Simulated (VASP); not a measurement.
**SnS2 (Berndtite-2T): quasiparticle gap under strain**

Wanted: the deformation potential of the gap of SnS2 (Berndtite-2T), from G0W0. The cell is of the CdI2 type, one of the forms listed for this formula. The start is a cell from a database of measured crystal structures.

Method: PBE; plane waves and PAW (Sn_d, S), in the first sound run; inputs show where later runs differ, in VASP 6.6.1.

The database entry behind the starting cell differs from later determinations by our own check (c about 0.5 % short), so it need not match the best structure at ambient conditions.

## (1) Set-up

It takes space group P-3m1 (No. 164, trigonal). Conventional cell: a = 3.639 Å, b = 3.639 Å, c = 5.868 Å, α = 90.00°, β = 90.00°, γ = 120.00°. Nearest to Sn lie 6 S at 2.56 Å. Nearest to S lie 3 Sn at 2.56 Å. Farther neighbours and most contacts between anions are not listed.

Structure file:

```cif
data_structure
_symmetry_space_group_name_H-M 'P 1'
_symmetry_Int_Tables_number 1
_cell_length_a 3.6390
_cell_length_b 3.6390
_cell_length_c 5.8680
_cell_angle_alpha 90.000
_cell_angle_beta 90.000
_cell_angle_gamma 120.000
_cell_volume 67.30
loop_
_atom_site_label
_atom_site_type_symbol
_atom_site_fract_x
_atom_site_fract_y
_atom_site_fract_z
_atom_site_occupancy
Sn1 Sn 0.00000 0.00000 0.00000 1
S2 S 0.66667 0.33333 0.75000 1
S3 S 0.33333 0.66667 0.25000 1
```

## (2) Relaxation

The atoms are relaxed first inside the given cell, which is kept (ISIF = 2), since band edges depend on the positions.

Contents of INCAR:

```
SYSTEM = SnS2
PREC = Accurate
ENCUT = 400
EDIFF = 1E-06
NELM = 100
ISMEAR = 0
SIGMA = 0.05
LREAL = .FALSE.
ALGO = Normal
GGA = PE
NBANDS = 19
LWAVE = .FALSE.
LCHARG = .FALSE.
KPAR = 8
IBRION = 2
NSW = 60
ISIF = 2
EDIFFG = -0.01
```

Contents of POSCAR:

```
SnS2
1.0
    3.6390000000      0.0000000000      0.0000000000
   -1.8195000000      3.1514664444      0.0000000000
    0.0000000000      0.0000000000      5.8680000000
Sn S
1 2
Direct
    0.0000000000      0.0000000000      0.0000000000
    0.6666666667      0.3333333333      0.7500000000
    0.3333333333      0.6666666667      0.2500000000
```

Contents of KPOINTS:

```
Automatic mesh
0
Gamma
7 7 4
0 0 0
```

The projector-augmented-wave data sets are Sn_d and S (PBE family, release 64).

Run with:

```console
> mpirun -np 8 vasp_std
```

The log of the run:

```text
[banner, memory and clock lines left out]
running    8 mpi-ranks, on    1 nodes
 distrk:  each k-point on    1 cores,    8 groups
 distr:  one band on    1 cores,    1 groups

 POSCAR found type information on POSCAR SnS
 POSCAR found :  2 types and       3 ions
|                                                                             |
|           W    W    AA    RRRRR   N    N  II  N    N   GGGG   !!!           |
|           W    W   A  A   R    R  NN   N  II  NN   N  G    G  !!!           |
|           W    W  A    A  R    R  N N  N  II  N N  N  G       !!!           |
|           W WW W  AAAAAA  RRRRR   N  N N  II  N  N N  G  GGG   !            |
|           WW  WW  A    A  R   R   N   NN  II  N   NN  G    G                |
|           W    W  A    A  R    R  N    N  II  N    N   GGGG   !!!           |
|                                                                             |
|     For optimal performance we recommend to set                             |
|       NCORE = 2 up to number-of-cores-per-socket                            |
|     NCORE specifies how many cores store one orbital (NPAR=cpu/NCORE).      |
|     This setting can greatly improve the performance of VASP for DFT.       |
|     The default, NCORE=1 might be grossly inefficient on modern             |
|     multi-core architectures or massively parallel machines. Do your        |
|     Unfortunately you need to use the default for GW and RPA                |
|     calculations (for HF NCORE is supported but not extensively tested      |
|     yet).                                                                   |
|                                                                             |

 LDA part: xc-table for (Slater+PW92), standard interpolation
 POSCAR, INCAR and KPOINTS ok, starting setup
 FFT: planning ... GRIDC
 FFT: planning ... GRID_SOFT
 FFT: planning ... GRID
 WAVECAR not read
 entering main loop
       N       E                     dE             d eps       ncg     rms          rms(c)
DAV:   1     0.191787962280E+03    0.19179E+03   -0.10850E+04  1084   0.140E+03
DAV:   2     0.778485548301E+01   -0.18400E+03   -0.17777E+03  1151   0.354E+02
DAV:   3    -0.129420220403E+02   -0.20727E+02   -0.20434E+02  1297   0.113E+02
DAV:   4    -0.136269508038E+02   -0.68493E+00   -0.68356E+00  1300   0.217E+01
DAV:   5    -0.136449829946E+02   -0.18032E-01   -0.18030E-01  1540   0.356E+00    0.892E+00
DAV:   6    -0.131618178284E+02    0.48317E+00   -0.10030E+00  1595   0.112E+01    0.640E+00
DAV:   7    -0.131342410272E+02    0.27577E-01   -0.30978E-01  1338   0.361E+00    0.201E+00
DAV:   8    -0.131330998058E+02    0.11412E-02   -0.28616E-02  1435   0.173E+00    0.657E-01
DAV:   9    -0.131334867021E+02   -0.38690E-03   -0.27661E-03  1251   0.401E-01    0.166E-01
DAV:  10    -0.131334829413E+02    0.37608E-05   -0.35350E-04  1401   0.138E-01    0.676E-02
DAV:  11    -0.131335357233E+02   -0.52782E-04   -0.72112E-05  1151   0.527E-02    0.179E-02
DAV:  12    -0.131335372223E+02   -0.14991E-05   -0.33374E-06  1377   0.133E-02    0.161E-02
DAV:  13    -0.131335390975E+02   -0.18752E-05   -0.36147E-06  1140   0.137E-02    0.521E-03
DAV:  14    -0.131335391021E+02   -0.45238E-08   -0.82786E-08   754   0.214E-03
   1 F= -.13133539E+02 E0= -.13133539E+02  d E =-.131335E+02
 curvature:   0.00 expect dE= 0.000E+00 dE for cont linesearch  0.000E+00
 trial: gam= 0.00000 g(F)=  0.562E-02 g(S)=  0.000E+00 ort = 0.000E+00 (trialstep = 0.100E+01)
 search vector abs. value=  0.562E-02
 bond charge predicted
       N       E                     dE             d eps       ncg     rms          rms(c)
DAV:   1    -0.131363396947E+02   -0.28006E-02   -0.28124E-01  1064   0.224E+00    0.200E-01
DAV:   2    -0.131376011637E+02   -0.12615E-02   -0.14494E-02  1240   0.676E-01    0.739E-02
DAV:   3    -0.131375741303E+02    0.27033E-04   -0.25845E-04  1306   0.118E-01    0.547E-02
DAV:   4    -0.131375595307E+02    0.14600E-04   -0.73407E-05  1213   0.461E-02    0.210E-02
DAV:   5    -0.131375595950E+02   -0.64354E-07   -0.13487E-05  1172   0.228E-02    0.132E-02
DAV:   6    -0.131375593880E+02    0.20704E-06   -0.63403E-07   697   0.591E-03
   2 F= -.13137559E+02 E0= -.13137559E+02  d E =-.402029E-02
 trial-energy change:   -0.004020  1 .order   -0.004038   -0.005624   -0.002453
 step:   1.8240(harm=  1.7734)  dis= 0.02124  next Energy=   -13.138560 (dE=-0.502E-02)
 bond charge predicted
       N       E                     dE             d eps       ncg     rms          rms(c)
DAV:   1    -0.131376754913E+02   -0.11590E-03   -0.19131E-01  1064   0.184E+00    0.169E-01
DAV:   2    -0.131385309610E+02   -0.85547E-03   -0.98410E-03  1231   0.556E-01    0.589E-02
DAV:   3    -0.131385128758E+02    0.18085E-04   -0.17880E-04  1306   0.980E-02    0.429E-02
DAV:   4    -0.131385032759E+02    0.95998E-05   -0.48302E-05  1205   0.373E-02    0.167E-02
DAV:   5    -0.131385032356E+02    0.40379E-07   -0.87171E-06  1166   0.183E-02
   3 F= -.13138503E+02 E0= -.13138503E+02  d E =-.496413E-02
 curvature:  -0.88 expect dE=-0.282E-05 dE for cont linesearch -0.282E-05
 trial: gam= 0.00000 g(F)=  0.319E-05 g(S)=  0.000E+00 ort =-0.134E-03 (trialstep = 0.116E+01)
 search vector abs. value=  0.319E-05
 reached required accuracy - stopping structural energy minimisation
```

Wall time 6.4 s (8 MPI ranks of Intel Xeon 6975P-C (Granite Rapids), shared host); peak memory 1.4 GiB; 37 s of CPU time.

Lines that name or quote the potential files are left out of all logs, and their timing lines are given in words.

From OUTCAR (step 2):

```text
ion  position               nearest neighbor table
   1  0.000  0.000  0.000-   2 2.56   3 2.56   2 2.56   3 2.56   2 2.56   3 2.56
   2  0.667  0.333  0.750-   1 2.56   1 2.56   1 2.56
   3  0.333  0.667  0.250-   1 2.56   1 2.56   1 2.56

  LATTYP: Found a hexagonal cell.
 ALAT       =     3.6390000000
 C/A-ratio  =     1.6125309151

 Subroutine GETGRP returns: Found 12 space group operations
 (whereof 12 operations were pure point group operations)

The static configuration has the point symmetry D_3d.

 Found     28 irreducible k-points:

   k-points           NKPTS =     28   k-points in BZ     NKDIM =     28   number of bands    NBANDS=     19

   dimension x,y,z NGX =    24 NGY =   24 NGZ =   40
   dimension x,y,z NGXF=    48 NGYF=   48 NGZF=   80

   ENCUT  =  400.0 eV  29.40 Ry    5.42 a.u.   5.93  5.93  9.57*2*pi/ulx,y,z

   NELECT =      26.0000    total number of electrons

 k-points in reciprocal lattice and weights: Automatic mesh
   0.00000000  0.00000000  0.00000000       0.005
   0.14285714  0.00000000  0.00000000       0.031
   0.28571429  0.00000000  0.00000000       0.031
   0.42857143  0.00000000  0.00000000       0.031
   0.14285714  0.14285714  0.00000000       0.031
   0.28571429  0.14285714  0.00000000       0.061
   0.42857143  0.14285714  0.00000000       0.031
   0.28571429  0.28571429  0.00000000       0.031
   0.00000000  0.00000000  0.25000000       0.010
[...]
0.42857143  0.14285714  0.50000000       0.031
   0.28571429  0.28571429  0.50000000       0.031

 average (electrostatic) potential at core
       1-101.7045       2 -85.6718       3 -85.6718

 E-fermi :   5.0158

 k-point     1 :       0.0000    0.0000    0.0000
  band No.  band energies     occupation
    ...
      9       4.2181      2.00000
     10       4.2181      2.00000
     11       4.4714      2.00000
     12       4.4714      2.00000
     13       4.7916      2.00000
     14       6.7529      0.00000
     15       8.5221      0.00000
     16      10.2947      0.00000
     17      10.2947      0.00000
     18      13.7244      0.00000
    ...

 k-point     2 :       0.1429    0.0000    0.0000
  band No.  band energies     occupation
    ...
      9       2.6628      2.00000
     10       3.5892      2.00000
     11       3.6596      2.00000
     12       4.6966      2.00000
     13       4.7838      2.00000
     14       7.6272      0.00000
     15       9.2724      0.00000
     16      10.1142      0.00000
     17      10.6538      0.00000
     18      12.9746      0.00000
    ...

 k-point     3 :       0.2857    0.0000    0.0000
  band No.  band energies     occupation
    ...
      9       1.0949      2.00000
     10       2.3449      2.00000
     11       2.8299      2.00000
     12       4.4937      2.00000
     13       4.6575      2.00000
     14       7.2045      0.00000
     15       9.5333      0.00000
     16      10.9789      0.00000
     17      11.2042      0.00000
     18      11.8493      0.00000
    ...

  Total        1.5053762      1.5053762      0.9964862     -0.0000000      0.0000000     -0.0000000
  in kB       35.8402292     35.8402292     23.7244967     -0.0000000      0.0000000     -0.0000000
  external PRESSURE =      31.8016517 kB  Pullay stress =       0.0000000 kB

  energy-cutoff  :      400.00
  volume of cell :       67.30
      direct lattice vectors                 reciprocal lattice vectors
     3.639000000  0.000000000  0.000000000     0.274800769  0.158656298  0.000000000
    -1.819500000  3.151466444  0.000000000     0.000000000  0.317312596  0.000000000
     0.000000000  0.000000000  5.868000000     0.000000000  0.000000000  0.170415815

 POSITION                                       TOTAL-FORCE (eV/Angst)
 -----------------------------------------------------------------------------------
      0.00000      0.00000      0.00000         0.000000      0.000000      0.000000
      1.81950      1.05049      4.37976        -0.000000      0.000000      0.005751
     -0.00000      2.10098      1.48824         0.000000     -0.000000     -0.005751
 -----------------------------------------------------------------------------------
    total drift:                               -0.000000     -0.000000     -0.000000

  FREE ENERGIE OF THE ION-ELECTRON SYSTEM (eV)
  ---------------------------------------------------
  free  energy   TOTEN  =       -13.1385032356 eV

  energy  without entropy=      -13.1385032356  energy(sigma->0) =      -13.13850324

 reached required accuracy - stopping structural energy minimisation

[... 3 further parts left out ...]
```

CONTCAR:

```
SnS2
   1.00000000000000
     3.6389999999999998    0.0000000000000000    0.0000000000000000
    -1.8194999999999999    3.1514664444000000    0.0000000000000000
     0.0000000000000000    0.0000000000000000    5.8680000000000003
  Sn              S
     1     2
Direct
     0.0000000000000000    0.0000000000000000    0.0000000000000000
     0.6666666667000030    0.3333333332999970    0.7463795953476728
     0.3333333332999970    0.6666666667000030    0.2536204046523272
```

The run keeps the 12 symmetry operations of its start, so it cannot find a distortion of lower symmetry.

Relaxation path:

```
step  energy less that of the first step (eV)  largest force (eV/Å)
   1                                   0.0000                0.2414
   2                                  -0.0040                0.1053
   3                                  -0.0050                0.0058
```

The atoms that moved most (Å):

```
atom     dx     dy      dz  length
  S3  0.000  0.000   0.021   0.021
  S2  0.000  0.000  -0.021   0.021
```

The relaxed structure:

```cif
data_structure
_symmetry_space_group_name_H-M 'P 1'
_symmetry_Int_Tables_number 1
_cell_length_a 3.6390
_cell_length_b 3.6390
_cell_length_c 5.8680
_cell_angle_alpha 90.000
_cell_angle_beta 90.000
_cell_angle_gamma 120.000
_cell_volume 67.30
loop_
_atom_site_label
_atom_site_type_symbol
_atom_site_fract_x
_atom_site_fract_y
_atom_site_fract_z
_atom_site_occupancy
Sn1 Sn 0.00000 0.00000 0.00000 1
S2 S 0.66667 0.33333 0.74638 1
S3 S 0.33333 0.66667 0.25362 1
```

This step gave:

```
free energy (TOTEN) : -13.14 eV
Fermi energy        : 5.016 eV
pressure            : 3.180 GPa
```

At PBE, with these data sets, the largest force is down to 0.0058 eV/Å.

(Continued in part 2 of 5.)

[Lines on the potential files, build, host, timing and source positions are cut from VASP's logs without a mark.]

[Logs are printed without paths, hosts, clocks, repeated set-up lines and the standing remarks that a program may print on its own settings, such as how far it seeks lower states.]

[Hosts, paths, dates, database ids (printed as entryN), source tags and the programs' standing remarks are cut or masked in the printed files.]

[Pressures printed for these runs are not shown converged in the cutoff: they can be off by several GPa and have the wrong sign.]

[In band tables of VASP the shares of atoms and orbitals are scaled to a sum of 1 inside the atoms' spheres.]
